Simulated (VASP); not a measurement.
**GaPt3: phonons with PBEsol+D3**

GaPt3:

```
Pt Ga
1.0
     3.90988    0.00000    0.00000
     0.00000    3.90988    0.00000
     0.00000    0.00000    3.90988
Pt Ga
3 1
Direct
  0.50000 0.00000 0.50000
  0.50000 0.50000 0.00000
  0.00000 0.50000 0.50000
  0.00000 0.00000 0.00000
```

The cell comes from a database or a generator and needn't be the stable form of this composition.

| Quantity | Value |
| --- | --- |
| Program | VASP 6.6.1 |
| Task | phonons |
| Functional | PBEsol |
| Dispersion | D3 |
| Potentials or basis | VASP PAW PBE potentials, release 64 (Pt, Ga_d) |
| Cutoff | 600 eV |
| k mesh | 5 × 5 × 5 |
| Occupations | fermi-dirac, width 0.02 eV |
| Spin | no spin polarisation |
| Further INCAR settings | ALGO = Fast; EDIFF = 1e-08; IBRION = 6; POTIM = 0.015; NSW = 1 |

```json
{
  "Relaxed volume": "14.29 Å³/atom",
  "Relaxed cell": "a = 3.852 Å, b = 3.852 Å, c = 3.852 Å, α = 90.00°, β = 90.00°, γ = 90.00°",
  "Space group after relaxing (to 0.05 Å)": "Pm-3m (No. 221)",
  "Highest phonon frequency at Γ, LO-TO splitting left out": "212 cm⁻¹",
  "Dispersion energy per atom": "-0.548 eV"
}
```

Step by step:
| step | energy change (eV) | largest force (eV/Å) | pressure (GPa) | volume (Å³) |
| --- | --- | --- | --- | --- |
| 1 | 0.0000 | 0.0000 | -10.45 | 59.77 |
| 2 | 0.4490 | 0.0000 | 35.32 | 51.73 |
| 3 | -0.0902 | 0.0000 | -0.49 | 57.26 |
| 4 | -0.0904 | 0.0000 | -0.08 | 57.17 |
| 5 | -0.0904 | 0.0000 | 0.16 | 57.12 |
| 6 | -0.0903 | 0.0000 | -0.33 | 57.23 |
| 7 | -0.0904 | 0.0000 | 0.01 | 57.16 |

Final structure:
```cif
data_structure
_symmetry_space_group_name_H-M 'P 1'
_symmetry_Int_Tables_number 1
_cell_length_a 3.8520
_cell_length_b 3.8520
_cell_length_c 3.8520
_cell_angle_alpha 90.000
_cell_angle_beta 90.000
_cell_angle_gamma 90.000
_cell_volume 57.16
loop_
_atom_site_label
_atom_site_type_symbol
_atom_site_fract_x
_atom_site_fract_y
_atom_site_fract_z
_atom_site_occupancy
Pt1 Pt 0.50000 0.00000 0.50000 1
Pt2 Pt 0.50000 0.50000 0.00000 1
Pt3 Pt 0.00000 0.50000 0.50000 1
Ga1 Ga 0.00000 0.00000 0.00000 1
```

Phonon frequencies in cm⁻¹ (negative: imaginary):
| q point | frequencies |
| --- | --- |
| (0.000, 0.000, 0.000) | 0 0 0 99 99 99 126 126 126 212 212 212 |

Wall time 8.8 min on 1 thread of AMD EPYC 7R43 64-Core Processor (Zen 3), with other jobs on the host, peak memory 0.2 GiB.

Caveat: the PAW data sets were made with another functional, which shifts forces and pressure a little. The run has no spin-orbit coupling, so splittings on Pt are missing.
